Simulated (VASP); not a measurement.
# CsLi2Cl3 (Immm) in VASP: single point with PBEsol

Aim: the single point of CsLi2Cl3 with PBEsol.

Everything below comes from runs of VASP 6.6.1. Logs are shortened: lines on timing, memory, paths and dates and some standing lists are left out, and cuts for length are marked.

## Step 1: The crystal as given

It takes space group Immm (No. 71, orthorhombic). The conventional cell has a = 4.600 Å, b = 5.165 Å, c = 12.282 Å, α = 90.00°, β = 90.00°, γ = 90.00°. Around Cs (site symmetry mmm) lie 8 Cl at 3.46 to 3.67 Å and 2 Li at 3.77 Å. Li (site symmetry mm2) is surrounded by 5 Cl at 2.37 to 2.63 Å. Cl (site symmetry mm2) is surrounded by 4 Li at 2.47 to 2.63 Å. Cl (site symmetry mmm) has 2 Li at 2.37 Å as nearest neighbours.

The cell comes from a database or a generator and needn't be the stable form of this composition.

## Step 2: Single point, PBEsol

INCAR

```
PREC = Accurate
ENCUT = 520
EDIFF = 1E-6
ISMEAR = 0
SIGMA = 0.01
LREAL = False
LASPH = True
NELM = 100
ALGO = Fast
ISIF = 2
LWAVE = False
LCHARG = False
GGA = PS
NBANDS = 27
```

KPOINTS

```
Automatic mesh
0
Gamma
  6 6 6
```

POSCAR

```
CsLi2Cl3
1.0
   -2.2998438626      2.5825388912      6.1408148868
    2.2998438626     -2.5825388912      6.1408148868
    2.2998438626      2.5825388912     -6.1408148868
Cs Li Cl
1 2 3
Direct
    0.5000000000      0.5000000000      0.0000000000
    0.8071315366      0.8071315366      0.0000000000
    0.1928684634      0.1928684634      0.0000000000
    0.2670236925      0.7670236925      0.5000000000
    0.7329763075      0.2329763075      0.5000000000
    0.0000000000      0.0000000000      0.0000000000
```

Potentials or basis: VASP PAW PBE potentials, release 64 (Cs_sv, Li_sv, Cl).

On the command line:

```bash
cat potpaw_PBE.64/Cs_sv/POTCAR potpaw_PBE.64/Li_sv/POTCAR potpaw_PBE.64/Cl/POTCAR > POTCAR
mpirun -np 1 vasp_std > vasp.out
```

OUTCAR:

```text
PREC = Accurate
   ENCUT = 520
   EDIFF = 1E-6
   ISMEAR = 0
   LREAL = False
   LASPH = True
   NELM = 100
   ISIF = 2
   GGA = PS

 ion  position               nearest neighbor table
   1  0.500  0.500  0.000-
   2  0.807  0.807  0.000-   6 2.37   5 2.47   5 2.47   4 2.63   4 2.63
   3  0.193  0.193  0.000-   6 2.37   4 2.47   4 2.47   5 2.63   5 2.63
   4  0.267  0.767  0.500-   3 2.47   3 2.47   2 2.63   2 2.63
   5  0.733  0.233  0.500-   2 2.47   2 2.47   3 2.63   3 2.63
   6  0.000  0.000  0.000-   2 2.37   3 2.37

  LATTYP: Found a body centered orthorhombic cell.
 ALAT       =     4.5996877252
 B/A-ratio  =     1.1229192265
 C/A-ratio  =     2.6701007780

  Lattice vectors:

 A1 = (  -2.2998438626,   2.5825388912,   6.1408148868)
 A2 = (   2.2998438626,  -2.5825388912,   6.1408148868)
 A3 = (   2.2998438626,   2.5825388912,  -6.1408148868)

Analysis of symmetry for initial positions (statically):
=====================================================================
 Subroutine PRICEL returns:
 Original cell was already a primitive cell.

 Routine SETGRP: Setting up the symmetry group for a
 body centered orthorhombic supercell.

 Subroutine GETGRP returns: Found  8 space group operations
 (whereof  8 operations were pure point group operations)
 out of a pool of  8 trial point group operations.

The static configuration has the point symmetry D_2h.

Analysis of symmetry for dynamics (positions and initial velocities):
=====================================================================
 Subroutine PRICEL returns:
 Original cell was already a primitive cell.

 Routine SETGRP: Setting up the symmetry group for a
 body centered orthorhombic supercell.

 Subroutine GETGRP returns: Found  8 space group operations
 (whereof  8 operations were pure point group operations)
 out of a pool of  8 trial point group operations.

The dynamic configuration has the point symmetry D_2h.

 Subroutine INISYM returns: Found  8 space group operations
 (whereof  8 operations are pure point group operations),
 and found     1 'primitive' translations

----------------------------------------------------------------------------------------

                                     Primitive cell

  volume of cell :     145.8919

  direct lattice vectors                    reciprocal lattice vectors
    -2.299843863  2.582538891  6.140814887     0.000000000  0.193607927  0.081422419
     2.299843863 -2.582538891  6.140814887     0.217406063  0.000000000  0.081422419
     2.299843863  2.582538891 -6.140814887     0.217406063  0.193607927  0.000000000

  length of vectors
     7.047580889  7.047580889  7.047580889     0.210032472  0.232152981  0.291117546

  position of ions in fractional coordinates (direct lattice)
     0.500000000  0.500000000  0.000000000
     0.807131537  0.807131537  0.000000000
     0.192868463  0.192868463  0.000000000
     0.267023692  0.767023692  0.500000000
     0.732976308  0.232976308  0.500000000
     0.000000000  0.000000000  0.000000000

  ion indices of the primitive-cell ions
   primitive index   ion index
                 1           1
                 2           2
                 3           3
                 4           4
                 5           5
                 6           6

----------------------------------------------------------------------------------------

 KPOINTS: Automatic mesh

Automatic generation of k-mesh.
 Grid dimensions read from file:
 generate k-points for:    6    6    6

 Generating k-lattice:

  Cartesian coordinates                     Fractional coordinates (reciprocal lattice)
     0.000000000  0.032267988  0.013570403     0.166666667  0.000000000 -0.000000000
     0.036234344  0.000000000  0.013570403     0.000000000  0.166666667  0.000000000
     0.036234344  0.032267988  0.000000000    -0.000000000  0.000000000  0.166666667

  Length of vectors
     0.035005412  0.038692163  0.048519591

  Shift w.r.t. Gamma in fractional coordinates (k-lattice)
     0.000000000  0.000000000  0.000000000

 Subroutine IBZKPT returns following result:
 ===========================================

 Found     46 irreducible k-points:

 Following reciprocal coordinates:
            Coordinates               Weight
  0.000000  0.000000  0.000000      1.000000
  0.166667  0.000000  0.000000      4.000000
  0.333333  0.000000  0.000000      4.000000
  0.500000  0.000000 -0.000000      2.000000
  0.000000  0.166667 -0.000000      4.000000
  0.166667  0.166667 -0.000000      8.000000
[... 16 lines left out ...]
 -0.166667  0.166667  0.166667      2.000000
  0.166667  0.333333  0.166667      4.000000
 [... further k-points ...]
   k-points           NKPTS =     46   k-points in BZ     NKDIM =     46   number of bands    NBANDS=     27
   number of dos      NEDOS =    301   number of ions     NIONS =      6
   total plane-waves  NPLWV = 157464
   dimension x,y,z NGX =    54 NGY =   54 NGZ =   54
   dimension x,y,z NGXF=   108 NGYF=  108 NGZF=  108
   ions per type =               1   2   3
   NGX,Y,Z   is equivalent  to a cutoff of  12.74, 12.74, 12.74 a.u.
   NGXF,Y,Z  is equivalent  to a cutoff of  25.48, 25.48, 25.48 a.u.
 SYSTEM =  unknown system
   PREC   = accura    normal or accurate (medium, high low for compatibility)
   ISTART =      0    job   : 0-new  1-cont  2-samecut
   ICHARG =      2    charge: 1-file 2-atom 10-const
   ISPIN  =      1    spin polarized calculation?
   LNONCOLLINEAR =      F non collinear calculations
   LSORBIT =      F    spin-orbit coupling
   LASPH  =      T    aspherical Exc in radial PAW
   ENCUT  =  520.0 eV  38.22 Ry    6.18 a.u.  13.10 13.10 13.10*2*pi/ulx,y,z
   NELM   =    100;   NELMIN=  2; NELMDL= -5     # of ELM steps
   EDIFF  = 0.1E-05   stopping-criterion for ELM
   LREAL  =      F    real-space projection
   EDIFFG = 0.1E-04   stopping-criterion for IOM
   NSW    =      0    number of steps for IOM
   IBRION =     -1    ionic relax: 0-MD 1-quasi-New 2-CG
   NFREE  =      0    steps in history (QN), initial steepest desc. (CG)
   ISIF   =      2    stress and relaxation
   ISYM   =      2    0-nonsym 1-usesym 2-fastsym
   POTIM  = 0.5000    time-step for ionic-motion
   TEBEG  =    0.0;   TEEND  =   0.0 temperature during run
   PSTRESS=    0.0 pullay stress
   NELECT =      36.0000    total number of electrons
   NUPDOWN=      -1.0000    fix difference up-down
   EMIN   =  10.00;   EMAX   =-10.00  energy-range for DOS
   EFERMI =   0.00;   METHOD = LEGACY
   ISMEAR =     0;   SIGMA  =   0.01  broadening in eV -4-tet -1-fermi 0-gaus
   EFERMI_NEDOS =   21; number of points for ismear=-14 and -15
   IALGO  =     68    algorithm
   IMIX   =      4    mixing-type and parameters
     AMIX     =   0.40;   BMIX     =  1.00
     AMIX_MAG =   1.60;   BMIX_MAG =  1.00
  volume/ion in A,a.u.               =      24.32       164.09
  Fermi-wavevector in a.u.,A,eV,Ry     =   1.026830  1.940428 14.345712  1.054380
  Thomas-Fermi vector in A             =   2.160743
   LORBIT       =      0    0 simple, 1 ext, 2 COOP (PROOUT), +10 PAW based schemes
   GGA     = PS    functional components
   LHFCALC =     F    Hartree Fock is set to
   AEXX    =    0.0000 exact exchange contribution
   IVDW    =     0    specifies the selected vdW correction
   LEPSILON=     F    determine dielectric tensor
   LRPA    =     F    only Hartree local field effects (RPA)
 non-spin polarized calculation
 RMM-DIIS sequential band-by-band and
 Gauss-broadening in eV      SIGMA  =   0.01
  energy-cutoff  :      520.00
  volume of cell :      145.89
 maximum number of plane-waves:      3949
 NGX is ok and might be reduce to    54
   NGX = 27   NGY = 27   NGZ = 27

 number of electron      36.0000000 magnetization

 Free energy of the ion-electron system (eV)
  ---------------------------------------------------
  ext. energy  EPLUGINS =         0.00000000
  ---------------------------------------------------
  free energy    TOTEN  =       -22.12943840 eV

  energy without entropy =      -22.12943840  energy(sigma->0) =      -22.12943840

 E-fermi :  -0.2167     XC(G=0):  -8.3761

 val. band max:       -0.2573941093   @ k =   0.5000   0.5000  -0.0000
 cond. band min:       4.9622230819   @ k =   0.0000   0.0000   0.0000
 fundamental gap:      5.2196171912
 Fermi energy:        -0.2166922588

 k-point     1 :       0.0000    0.0000    0.0000
  band No.  band energies     occupation
      1     -43.1891      2.00000
      2     -43.1877      2.00000
      3     -19.3302      2.00000
      4     -13.2975      2.00000
      5     -12.8296      2.00000
      6     -12.6630      2.00000
[... 19 lines left out ...]
     26       8.9168      0.00000
     27       9.2919      0.00000

 k-point     2 :       0.1667    0.0000    0.0000
  band No.  band energies     occupation
      1     -43.1890      2.00000
      2     -43.1878      2.00000
      3     -19.3274      2.00000
      4     -13.2614      2.00000
      5     -12.8460      2.00000
      6     -12.7099      2.00000
[... 19 lines left out ...]
     26       8.8003      0.00000
     27       9.7096      0.00000

 k-point     3 :       0.3333    0.0000    0.0000
  band No.  band energies     occupation
      1     -43.1887      2.00000
      2     -43.1880      2.00000
      3     -19.3216      2.00000
      4     -13.1586      2.00000
      5     -12.8813      2.00000
      6     -12.8317      2.00000
[... 19 lines left out ...]
     26       9.0482      0.00000
     27       9.1173      0.00000

 k-point     4 :       0.5000    0.0000   -0.0000
  band No.  band energies     occupation
      1     -43.1884      2.00000
      2     -43.1883      2.00000
      3     -19.3187      2.00000
      4     -13.0286      2.00000
      5     -12.9835      2.00000
      6     -12.8867      2.00000
[... 19 lines left out ...]
     26       8.7573      0.00000
     27       9.2033      0.00000

 k-point     5 :       0.0000    0.1667   -0.0000
  band No.  band energies     occupation
      1     -43.1890      2.00000
      2     -43.1877      2.00000
      3     -19.3230      2.00000
      4     -13.2632      2.00000
      5     -12.8372      2.00000
      6     -12.7042      2.00000
[... 19 lines left out ...]
     26       8.8932      0.00000
     27       9.2240      0.00000

 k-point     6 :       0.1667    0.1667   -0.0000
  band No.  band energies     occupation
      1     -43.1889      2.00000
      2     -43.1878      2.00000
      3     -19.3203      2.00000
      4     -13.2277      2.00000
      5     -12.8549      2.00000
      6     -12.7432      2.00000
[... 444 lines left out ...]
      1     -43.1885      2.00000
      2     -43.1881      2.00000
      3     -19.3029      2.00000
      4     -13.0778      2.00000
      5     -12.9041      2.00000
      6     -12.8593      2.00000
[... 19 lines left out ...]
     26       9.0211      0.00000
     27       9.3892      0.00000

 k-point    22 :       0.3333    0.1667    0.1667
  band No.  band energies     occupation
      1     -43.1883      2.00000
      2     -43.1883      2.00000
      3     -19.3010      2.00000
      4     -12.9899      2.00000
      5     -12.9816      2.00000
      6     -12.8732      2.00000
[... 19 lines left out ...]
     26       9.0430      0.00000
     27       9.2122      0.00000

 k-point    23 :      -0.1667    0.1667    0.1667
  band No.  band energies     occupation
      1     -43.1887      2.00000
      2     -43.1879      2.00000
      3     -19.3086      2.00000
      4     -13.1724      2.00000
      5     -12.8391      2.00000
      6     -12.8205      2.00000
[... 19 lines left out ...]
     26       8.7752      0.00000
     27       9.3256      0.00000

 k-point    24 :       0.1667    0.3333    0.1667
  band No.  band energies     occupation
      1     -43.1883      2.00000
      2     -43.1882      2.00000
      3     -19.2965      2.00000
      4     -13.0009      2.00000
      5     -12.9765      2.00000
      6     -12.8554      2.00000
[... 19 lines left out ...]
     26       8.9782      0.00000
     27       9.6319      0.00000

 [... further k-points ...]

------------------------ aborting loop because EDIFF is reached ----------------------------------------

  FORCE on cell =-STRESS in cart. coord.  units (eV):
  Direction    XX          YY          ZZ          XY          YZ          ZX
  --------------------------------------------------------------------------------------
  -------------------------------------------------------------------------------------
  Total       -0.7884452     -0.8573833     -0.4674466      0.0000000      0.0000000      0.0000000
  in kB       -8.6586640     -9.4157388     -5.1334738      0.0000000      0.0000000      0.0000000
  external PRESSURE =      -7.7359588 kB  Pullay stress =       0.0000000 kB

 VOLUME and BASIS-vectors are now :
 -----------------------------------------------------------------------------
  energy-cutoff  :      520.00
  volume of cell :      145.89
      direct lattice vectors                 reciprocal lattice vectors
    -2.299843863  2.582538891  6.140814887     0.000000000  0.193607927  0.081422419
     2.299843863 -2.582538891  6.140814887     0.217406063  0.000000000  0.081422419
     2.299843863  2.582538891 -6.140814887     0.217406063  0.193607927  0.000000000

 POSITION                                       TOTAL-FORCE (eV/Angst)
 -----------------------------------------------------------------------------------
      0.00000      0.00000      6.14081        -0.000000      0.000000      0.000000
      0.00000      0.00000      9.91289         0.000000      0.000000      0.005813
      0.00000      0.00000      2.36874        -0.000000     -0.000000     -0.005813
      2.29984      0.00000      3.27949        -0.000000     -0.000000      0.025828
     -0.00000      2.58254      2.86133         0.000000      0.000000     -0.025828
      0.00000      0.00000      0.00000        -0.000000      0.000000      0.000000
 -----------------------------------------------------------------------------------
    total drift:                                0.000000      0.000000     -0.000000

  FREE ENERGIE OF THE ION-ELECTRON SYSTEM (eV)
  ---------------------------------------------------
  free  energy   TOTEN  =       -22.1294383984 eV

  energy  without entropy=      -22.1294383984  energy(sigma->0) =      -22.12943840
```

Run time: 6.3 min. Hardware: 1 thread of Intel Xeon Platinum 8488C (Sapphire Rapids), shared host; peak memory 0.48 GiB.

What came out:

| Quantity | Value |
| --- | --- |
| Free energy | -22.1294 eV |
| Largest force | 0.026 eV/Å |
| Band gap on the k mesh | 5.22 eV, indirect (least direct gap 5.23 eV) |

Forces on the atoms (eV/Å):
```
Cs   0.000  0.000  0.000
Li   0.000  0.000  0.006
Li   0.000  0.000 -0.006
Cl   0.000  0.000  0.026
Cl   0.000  0.000 -0.026
Cl   0.000  0.000  0.000
```

Caveat: the cutoff is under 1.25 times the usual one of these potentials, so pressure, stress and relaxed cells hold a basis-set (Pulay) error; the PAW data sets were made with another functional, which shifts forces and pressure a little; spin-orbit coupling is left out, which moves the levels of the heavy elements.
